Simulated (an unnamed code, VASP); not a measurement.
# BaF2 (Frankdicksonite) in two plane-wave programs

Aim: how closely do two programs agree when they are given the same cell, functional and k mesh? The cell is taken from a series of VASP runs on this material, whose earlier steps may have relaxed, scaled or displaced it; both programs get it as it stands.

Main program and level: unnamed code; plane waves, with VASP 6.6.1 beside it; relaxation of cell and atoms at PBEsol and relaxation of cell and atoms at PBEsol, spin-orbit coupling.

## (1) Starting point

The structure is cubic, space group Fm-3m (No. 225). Conventional cell: a = 6.179 Å, b = 6.179 Å, c = 6.179 Å, α = 90.00°, β = 90.00°, γ = 90.00°. Nearest to Ba lie 8 F at 2.68 Å. F has 4 Ba at 2.68 Å nearest. Farther neighbours and most contacts between anions are not listed.

## (2) the unnamed code: relaxation of cell and atoms, PBEsol

The unnamed code runs on its default PAW (the set named soft_2) files.

The relaxed volume is the usual yardstick between codes: its relative difference is about their pressure difference at one cell divided by the bulk modulus.

Contents of input.yaml:

```yaml
crystal:
  lattice:
    - [0.0, 3.0895204567, 3.0895204567]
    - [3.0895204567, 0.0, 3.0895204567]
    - [3.0895204567, 3.0895204567, 0.0]
  atoms:
    - { symbol: Ba, position: [0.0, 0.0, 0.0] }
    - { symbol: F, position: [0.75, 0.75, 0.75] }
    - { symbol: F, position: [0.25, 0.25, 0.25] }
hamiltonian:
  xc: pbesol
  pseudopotentials: { kind: paw }
kpoints:
  mp_grid: { grid: [6, 6, 6] }
scf:
  occupations: { method: gaussian, width: 0.03 }
relax:
  f_tol: 0.01
  max_steps: 60
  cell: { stress_tol: 0.05 }
output:
  forces: true
  stress: true
```

Launch:

```bash
$ dft run input.yaml --threads 4 --pin off --max-ram 9216MiB --backend cpu --events-out ev --progress --plain --runs-dir out
```

Numbers of over 12 decimals in the logs are rounded to 6 here.

Log:

```text
Engine: dft, aarch64-unknown-linux-gnu
Pseudopotentials: kind: paw
Pseudopotential: Ba, paw, valence charge 10, recommended cutoff 420 eV (normal), Ba.paw
Pseudopotential: F, paw, valence charge 7, recommended cutoff 420 eV (normal), F.paw
Functional definition: PBEsol
  exchange = pbesol_x
  correlation = pbesol_c
Crystal: 3 atoms, lattice volume = 58.980 Å³
Basis set: ecut = 420 eV, 1139 PW (Γ), exchange–correlation on 60×60×60 points (8 copies of the dense FFT grid, shifted against one another)
Bands: 16, of which v1, the nominal top of the filled ones, is band 12 counted from 1 (11 counted from 0)
Symmetry: 48 space group operations
Space group: Fm-3m (ITA 225), of the structure as read, at distance tolerance 3.9e-5 Å
k-points: 16 of 216
Non-local potential: Ba, projectors of the file, l = 0: 3, l = 1: 2, l = 2: 2, l = 3: 2
Non-local potential: F, projectors of the file, l = 0: 2, l = 1: 2, l = 2: 1
PAW form: soft (Blöchl's): semilocal exchange-correlation on the pseudo side does not see the compensation charge
PAW frozen core: Ba, regenerated for the run's functional, and the local potential with it (the file was generated under x = pbe(κ = 0.804, μ = 0.219515), c = pbe(β = 0.066725))
PAW frozen core: F, regenerated for the run's functional, and the local potential with it (the file was generated under x = pbe(κ = 0.804, μ = 0.219515), c = pbe(β = 0.066725))
PAW one-centre angular grid: Ba, 194 points (default); XC on 64 Gauss nodes
PAW one-centre angular grid: F, 110 points (default); XC on 64 Gauss nodes
Initial density: superposition of atomic densities (neutral atoms: chi_scale 0, normalization atom), corrected by the library's trained network
Initial wavefunctions: pseudopotential atomic-orbital guess
Functional: x = pbesol(κ = 0.804, μ = 0.123457), c = pbesol(β = 0.046)
SCF iter   1: F=—  HF=-7469.630597 eV  |F-HF|=—  |Δ(HF+E_count)|=         —  Δρ=1.20e-2  dr2=5.44e-2  ethr=1.77e-3  ⟨swp⟩=7.5  Hψ=1780  notcnv=0
preconditioner: auto → none  [insulator: Δε(μ)=6.573 eV  Ē_g=16.578 eV  σ=0.030 eV  W_gap=1.00  n_scr=14 (ndim 8)  ℏωp=23.7 eV  f_vac=0.138  D(μ)=0.00/eV (n_scr^D=0)  ε∞_Penn≈3.0]
SCF iter   2: F=—  HF=-7469.619469 eV  |F-HF|=—  |Δ(HF+E_count)|=   1.11e-2  Δρ=6.75e-3  dr2=1.65e-2  ethr=2.27e-4  ⟨swp⟩=2.9  Hψ=655  notcnv=0
SCF iter   3: F=—  HF=-7469.614770 eV  |F-HF|=—  |Δ(HF+E_count)|=   4.70e-3  Δρ=5.26e-4  dr2=1.02e-4  ethr=6.89e-5  ⟨swp⟩=2.4  Hψ=452  notcnv=0
SCF iter   4: F=—  HF=-7469.614864 eV  |F-HF|=—  |Δ(HF+E_count)|=   9.35e-5  Δρ=3.14e-4  dr2=3.33e-5  ethr=4.26e-7  ⟨swp⟩=2.0  Hψ=454  notcnv=0
SCF iter   5: F=—  HF=-7469.614884 eV  |F-HF|=—  |Δ(HF+E_count)|=   2.02e-5  Δρ=4.68e-5  dr2=7.12e-7  ethr=1.39e-7  ⟨swp⟩=2.0  Hψ=351  notcnv=0
SCF iter   6: F=-7469.614884 eV  HF=-7469.614884 eV  |F-HF|=1.36e-8  |Δ(HF+E_count)|=   7.19e-8  Δρ=8.69e-6  dr2=2.09e-8  ethr=4.17e-10  ⟨swp⟩=5.0  Hψ=1022  notcnv=0
SCF 1 converged in 6 iterations: F = -7469.614884 eV  dr2 = 2.09e-8
  greatest PAW one-centre occupation: 0.955 electrons in one spin orbital (limit 2), on the Ba atom at site 0 (counted from 0), in its partial waves of l = 0
relax step   1: F+E_penalty+E_count = -7469.61488410 eV  Δ(F+E_penalty+E_count) = +0.000e0 eV  max|allowed force component| = 1.696e-17 eV/Å  Δτ_max = 0.0000 Å  P = -1.194 GPa  Ω = 58.980 Å³  (6 SCF iters, dr2 threshold 1.00e-7 eV, accepted)
[...]
relax step   2: F+E_penalty+E_count = -7469.61933551 eV  Δ(F+E_penalty+E_count) = -4.451e-3 eV  max|allowed force component| = 2.698e-17 eV/Å  Δτ_max = 0.0000 Å  P = +1.587 GPa  Ω = 56.580 Å³  energy of the carried Pulay correction = +6.692e-3 eV  (5 SCF iters, dr2 threshold 3.00e-7 eV, rejected (line search))
[...]
relax step   3: F+E_penalty+E_count = -7469.62190506 eV  Δ(F+E_penalty+E_count) = -7.021e-3 eV  max|allowed force component| = 1.927e-17 eV/Å  Δτ_max = 0.0000 Å  P = -0.041 GPa  Ω = 57.926 Å³  energy of the carried Pulay correction = +2.906e-3 eV  (7 SCF iters, accepted)
[...]
relax step   4: F+E_penalty+E_count = -7469.61948805 eV  Δ(F+E_penalty+E_count) = +2.417e-3 eV  max|allowed force component| = 1.581e-17 eV/Å  Δτ_max = 0.0000 Å  P = -0.139 GPa  Ω = 57.926 Å³  stress off target by 1.39e-1 GPa  SCF on the basis re-selected at this cell (its energy is not comparable with the rows above)  (6 SCF iters)
[...]
relax step   5: F+E_penalty+E_count = -7469.61987991 eV  Δ(F+E_penalty+E_count) = -3.919e-4 eV  max|allowed force component| = 1.388e-17 eV/Å  Δτ_max = 0.0000 Å  P = +0.000 GPa  Ω = 57.801 Å³  energy of the carried Pulay correction = +3.380e-4 eV  (4 SCF iters, dr2 threshold 4.80e-8 eV, accepted)
[...]
relax step   6: F+E_penalty+E_count = -7469.61959114 eV  Δ(F+E_penalty+E_count) = +2.888e-4 eV  max|allowed force component| = 2.159e-17 eV/Å  Δτ_max = 0.0000 Å  P = -0.006 GPa  Ω = 57.801 Å³  stress off target by 6.45e-3 GPa  SCF on the basis re-selected at this cell (its energy is not comparable with the rows above)  (5 SCF iters)
basis re-selected at this cell: Δ(F+E_penalty+E_count) = +2.888e-4 eV, ΔP = -0.007 GPa vs the last step (what re-selecting the basis moved, of the pressure what is left beyond the Pulay correction that the steps carried, after the strain that the cell walked since its last selection, with what the two solves' SCF thresholds leave and, on support functions, any second-order correction that the steps lacked; it is no m [...]
SCF converged after 5 iterations
Free energy (F): -7469.619591 eV
Harris-Foulkes:  -7469.619591 eV  (|F-HF|=2.00e-11)
Internal energy: -7469.619591 eV  (E = F + TS)
E sigma→0 (E₀):  -7469.619591 eV
Fermi energy:    6.696473 eV
--- Per-component energies (eV) ---
  E_band       = -96.981458
  E_kinetic    = 582.972272
  E_local      = -1526.232929  (includes V_loc(G=0)·N_el)
  E_nonlocal   = 205.709054
  E_hartree    = 574.900056
  E_xc         = -326.101567
  E_vxc        = -340.931814  (∫ρ·V_xc dr)
  E_paw        = -5527.514412  (= ΣΔE_a)
  E_vpaw       = -168.302246  (= ΣTr[D̂ρ^β])
  E_aug_tail   = 0.004057  (compensation charges beyond the density's cutoff)
  E_ewald      = -1453.592442
  E_core_change = 0.236318  (= ΣΔE_core)
  E_smearing   = -0.000000  (= −TS)
  E_closure    = -0.000000  (closes the sum)
  Σ components = -7469.619591   (vs F -7469.619591, Δ=0.00e0)
--- Forces (eV/Å), atoms counted from 1 ---
  atom   1  Ba    -0.00000000     0.00000000    -0.00000000
  atom   2  F     -0.00000000    -0.00000000     0.00000000
  atom   3  F      0.00000000     0.00000000    -0.00000000
  max |Σ_I F_I| component: 1.85e-17 eV/Å
--- Stress (GPa, compression-positive) ---
       -0.006448      -0.000000      -0.000000
       -0.000000      -0.006448       0.000000
       -0.000000       0.000000      -0.006448
  P = ⅓ Tr σ = -0.0064 GPa (-0.064 kbar)
--- Relaxed structure (4 steps of the walk, 3 accepted, 2 SCFs on fresh bases) ---
  F+E_penalty+E_count = -7469.61959114 eV   max|allowed force component| = 2.159e-17 eV/Å   (the final SCF, on the basis selected at the relaxed cell)
  cell:  # Å, volume = 57.8012 Å³
    - [0, 3.068803, 3.068803]
    - [3.068803, 0, 3.068803]
    - [3.068803, 3.068803, 0]
  atoms:
    - { symbol: Ba, position: [0, 0, 0] }
    - { symbol: F, position: [0.750000, 0.750000, 0.750000] }
    - { symbol: F, position: [0.25, 0.25, 0.25] }
```

It took 1.8 s on 4 threads of Arm Neoverse V2, shared host; peak memory 0.33 GiB; 5.7 s of CPU time.

## (3) VASP: relaxation of cell and atoms, PBEsol

The same cell, functional, mesh and smearing now go to VASP, with its own data sets and cutoff.

Lines of VASP's logs that name or quote its potential files are left out.

Contents of INCAR:

```
SYSTEM = BaF2
PREC = Accurate
ENCUT = 520
EDIFF = 1E-06
NELM = 100
ISMEAR = 0
SIGMA = 0.03
LREAL = .FALSE.
ALGO = Normal
GGA = PS
NBANDS = 18
LORBIT = 11
LWAVE = .FALSE.
LCHARG = .FALSE.
KPAR = 4
IBRION = 2
NSW = 50
ISIF = 3
EDIFFG = -0.006
```

Contents of POSCAR:

```
BaF2
1.0
    0.0000000000      3.0895204567      3.0895204567
    3.0895204567      0.0000000000      3.0895204567
    3.0895204567      3.0895204567      0.0000000000
Ba F
1 2
Direct
    0.0000000000      0.0000000000      0.0000000000
    0.7500000000      0.7500000000      0.7500000000
    0.2500000000      0.2500000000      0.2500000000
```

Contents of KPOINTS:

```
Automatic mesh
0
Gamma
6 6 6
0 0 0
```

The projector-augmented-wave data sets are Ba_sv and F (PBE family, release 64).

Launch:

```bash
$ mpirun -np 4 vasp_std
```

Log:

```text
[banner, memory and clock lines left out]
running    4 mpi-ranks, on    1 nodes
 distrk:  each k-point on    1 cores,    4 groups
 distr:  one band on    1 cores,    1 groups

 POSCAR found type information on POSCAR BaF
 POSCAR found :  2 types and       3 ions
|                                                                             |
|               ----> ADVICE to this user running VASP <----                  |
|                                                                             |
|     You enforced a specific xc type in the INCAR file but a different       |
|     [... a line on the potential file left out ...]
|     I HOPE YOU KNOW WHAT YOU ARE DOING!                                     |
|                                                                             |

 LDA part: xc-table for (Slater+PW92), standard interpolation
 POSCAR, INCAR and KPOINTS ok, starting setup
 FFT: planning ... GRIDC
 FFT: planning ... GRID_SOFT
 FFT: planning ... GRID
 WAVECAR not read
 entering main loop
       N       E                     dE             d eps       ncg     rms          rms(c)
DAV:   1     0.147560729616E+03    0.14756E+03   -0.13170E+04   576   0.125E+03
DAV:   2    -0.122822750401E+02   -0.15984E+03   -0.15561E+03   736   0.272E+02
DAV:   3    -0.190537189043E+02   -0.67714E+01   -0.67540E+01   750   0.584E+01
DAV:   4    -0.191518949110E+02   -0.98176E-01   -0.98127E-01   742   0.644E+00
DAV:   5    -0.191550483688E+02   -0.31535E-02   -0.31532E-02   718   0.819E-01    0.800E+00
DAV:   6    -0.176498820750E+02    0.15052E+01   -0.67626E+00   598   0.201E+01    0.436E+00
DAV:   7    -0.176264534004E+02    0.23429E-01   -0.25935E-01   624   0.400E+00    0.220E+00
DAV:   8    -0.176314589987E+02   -0.50056E-02   -0.49927E-02   702   0.238E+00    0.276E-01
DAV:   9    -0.176383999393E+02   -0.69409E-02   -0.10633E-02   626   0.685E-01    0.138E-01
DAV:  10    -0.176416860936E+02   -0.32862E-02   -0.45830E-03   602   0.395E-01    0.393E-02
DAV:  11    -0.176416766087E+02    0.94849E-05   -0.14407E-04   730   0.917E-02    0.193E-02
DAV:  12    -0.176417155752E+02   -0.38966E-04   -0.76770E-05   596   0.525E-02    0.411E-03
DAV:  13    -0.176417156349E+02   -0.59696E-07   -0.70832E-07   638   0.608E-03
   1 F= -.17641716E+02 E0= -.17641716E+02  d E =-.176417E+02
 curvature:   0.00 expect dE= 0.000E+00 dE for cont linesearch  0.000E+00
 trial: gam= 0.00000 g(F)=  0.111E-47 g(S)=  0.999E-05 ort = 0.000E+00 (trialstep = 0.100E+01)
 search vector abs. value=  0.999E-05
 reached required accuracy - stopping structural energy minimisation
```

OUTCAR, selected parts (step 3):

```text
ion  position               nearest neighbor table
   1  0.000  0.000  0.000-   2 2.68   2 2.68   2 2.68   3 2.68   3 2.68   3 2.68   3 2.68   2 2.68

  LATTYP: Found a face centered cubic cell.
 ALAT       =     6.1790409134

 Subroutine GETGRP returns: Found 48 space group operations
 (whereof 48 operations were pure point group operations)

The static configuration has the point symmetry O_h .

 Found     16 irreducible k-points:

   k-points           NKPTS =     16   k-points in BZ     NKDIM =     16   number of bands    NBANDS=     18

   dimension x,y,z NGX =    32 NGY =   32 NGZ =   32
   dimension x,y,z NGXF=    64 NGYF=   64 NGZF=   64

   ENCUT  =  520.0 eV  38.22 Ry    6.18 a.u.   8.12  8.12  8.12*2*pi/ulx,y,z

   NELECT =      24.0000    total number of electrons

 k-points in reciprocal lattice and weights: Automatic mesh
   0.00000000  0.00000000  0.00000000       0.005
   0.16666667  0.00000000  0.00000000       0.037
   0.33333333  0.00000000  0.00000000       0.037
   0.50000000  0.00000000  0.00000000       0.019
   0.16666667  0.16666667  0.00000000       0.028
   0.33333333  0.16666667  0.00000000       0.111
   0.50000000  0.16666667  0.00000000       0.111
  -0.33333333  0.16666667  0.00000000       0.111
  -0.16666667  0.16666667  0.00000000       0.056
[...]
-0.33333333  0.33333333  0.16666667       0.111
  -0.33333333  0.50000000  0.16666667       0.056

 average (electrostatic) potential at core
       1 -36.8646       2 -77.4455       3 -77.4455

 E-fermi :  -2.0195

 k-point     1 :       0.0000    0.0000    0.0000
  band No.  band energies     occupation
    ...
      8      -3.7090      2.00000
      9      -3.7090      2.00000
     10      -2.2328      2.00000
     11      -2.2327      2.00000
     12      -2.2327      2.00000
     13       4.5207      0.00000
     14       6.9954      0.00000
     15       6.9954      0.00000
     16       9.2584      0.00000
     17       9.2584      0.00000
    ...

 k-point     2 :       0.1667    0.0000    0.0000
  band No.  band energies     occupation
    ...
      8      -3.5916      2.00000
      9      -3.4137      2.00000
     10      -2.4226      2.00000
     11      -2.2695      2.00000
     12      -2.2695      2.00000
     13       5.1284      0.00000
     14       6.9856      0.00000
     15       6.9856      0.00000
     16       8.9381      0.00000
     17       9.2837      0.00000
    ...

 k-point     3 :       0.3333    0.0000    0.0000
  band No.  band energies     occupation
    ...
      8      -3.3787      2.00000
      9      -2.8269      2.00000
     10      -2.7101      2.00000
     11      -2.3154      2.00000
     12      -2.3154      2.00000
     13       6.2475      0.00000
     14       6.9931      0.00000
     15       6.9931      0.00000
     16       8.2728      0.00000
     17       9.3750      0.00000
    ...

  Total       -0.0143928     -0.0143928     -0.0143928      0.0000000      0.0000000     -0.0000000
  in kB       -0.3909794     -0.3909794     -0.3909794      0.0000000      0.0000000     -0.0000000
  external PRESSURE =      -0.3909794 kB  Pullay stress =       0.0000000 kB

  energy-cutoff  :      520.00
  volume of cell :       58.98
      direct lattice vectors                 reciprocal lattice vectors
     0.000000000  3.089520457  3.089520457    -0.161837414  0.161837414  0.161837414
     3.089520457  0.000000000  3.089520457     0.161837414 -0.161837414  0.161837414
     3.089520457  3.089520457  0.000000000     0.161837414  0.161837414 -0.161837414

 POSITION                                       TOTAL-FORCE (eV/Angst)
 -----------------------------------------------------------------------------------
      0.00000      0.00000      0.00000         0.000000      0.000000     -0.000000
      4.63428      4.63428      4.63428        -0.000000     -0.000000     -0.000000
      1.54476      1.54476      1.54476         0.000000      0.000000      0.000000
 -----------------------------------------------------------------------------------
    total drift:                               -0.000000     -0.000000      0.000000

  FREE ENERGIE OF THE ION-ELECTRON SYSTEM (eV)
  ---------------------------------------------------
  free  energy   TOTEN  =       -17.6417156349 eV

  energy  without entropy=      -17.6417156349  energy(sigma->0) =      -17.64171563

 reached required accuracy - stopping structural energy minimisation

 total charge
# of ion       s       p       d       tot
------------------------------------------
    1        1.995   5.636   0.242   7.872
    2        1.732   4.348   0.000   6.080
    3        1.732   4.348   0.000   6.080
--------------------------------------------------
tot          5.459  14.332   0.242  20.033

[... 3 further parts left out ...]
```

Harder data sets than Ba_sv exist (the GW ones), and pressures, volumes and forces can shift noticeably with them.

## (4) Comparison

Known differences besides the potentials themselves: both relaxations stop at a tolerance, which leaves soft axes loose, and VASP keeps its plane-wave basis; the cutoff is 420 eV in the unnamed code and 520 eV in VASP; the unnamed code makes its cores anew for this functional, VASP keeps those of its PBE data sets; VASP leaves aspherical gradient terms in its spheres out (LASPH is not set), the unnamed code keeps them; the unnamed code adds a Pulay correction to the stress that steers its cell, VASP none. Total energies have different zeros and are not compared.

Both answers:

| quantity | unnamed code | VASP | difference |
| --- | --- | --- | --- |
| volume (Å³) | 57.80 | 58.98 | -2.00 % |
| edge a after relaxation, in the typed setting (Å) | 4.340 | 4.369 | -0.67 % |

The walks stopped with -0.01 GPa left in the unnamed code and -0.04 GPa in VASP; each walk ends within a tolerance, so the volume difference is uncertain by about these residues over the bulk modulus, most in soft cells.

A further unnamed-code single point at VASP's end cell gives -1.19 GPa where VASP has -0.04 GPa.

## (5) the unnamed code: relaxation of cell and atoms, PBEsol, spin-orbit coupling

The relaxed volume is the usual yardstick between codes: its relative difference is about their pressure difference at one cell divided by the bulk modulus.

The cell is taken from a series of VASP runs on this material, whose earlier steps may have relaxed, scaled or displaced it; both programs get it as it stands.

input.yaml, the sections that differ from step 2:

```yaml
crystal:
  lattice:
    - [0.0, 3.089886949, 3.089886949]
    - [3.089886949, 0.0, 3.089886949]
    - [3.089886949, 3.089886949, 0.0]
  atoms:
    - { symbol: Ba, position: [0.0, 0.0, 0.0] }
    - { symbol: F, position: [0.75, 0.75, 0.75] }
    - { symbol: F, position: [0.25, 0.25, 0.25] }
hamiltonian:
  xc: pbesol
  pseudopotentials: { kind: paw_fr }
magnetization:
  noncollinear: true
  spin_orbit: true
# kpoints, scf, relax, output: as in step 2
```

Launch:

```bash
$ dft run input.yaml --threads 4 --pin off --max-ram 9216MiB --backend cpu --events-out ev --progress --plain --runs-dir out
```

Log:

```text
[...]
non-collinear run that drives no moment, with spin-orbit: no starting moment large enough to seed its density (crystal.atoms[].spin), no starting occupations that ask for one, no magnetisation constraint and no magnetic field, so the semilocal B_xc is pinned to zero
Crystal: 3 atoms, lattice volume = 59.001 Å³
[...]
P = ⅓ Tr σ = -0.0064 GPa (-0.064 kbar)
--- Relaxed structure (4 steps of the walk, 3 accepted, 2 SCFs on fresh bases) ---
[...]
cell:  # Å, volume = 57.7961 Å³
    - [0, 3.068712, 3.068712]
    - [3.068712, 0, 3.068712]
    - [3.068712, 3.068712, 0]
  atoms:
    - { symbol: Ba, position: [0, 0, 0] }
    - { symbol: F, position: [0.75, 0.75, 0.75] }
    - { symbol: F, position: [0.25, 0.25, 0.25] }
[key lines of the parts left out:]
SCF converged after 5 iterations
Magnetization: |M| = 0.0000 μB,  M = (+0.0000, +0.0000, +0.0000) μB
Free energy (F): -7474.291180 eV
Fermi energy:    6.705323 eV
```

Run time: 7.3 s. Hardware: 4 threads; peak memory 0.5 GiB.

(Continued in part 2 of 2.)

[Lines on the potential files, build, host, timing and source positions are cut from VASP's logs without a mark.]

[Logs are printed without paths, hosts, clocks, repeated set-up lines and the standing remarks that a program may print on its own settings, such as how far it seeks lower states.]

[Hosts, paths, dates, database ids (printed as entryN), source tags and the programs' standing remarks are cut or masked in the printed files.]
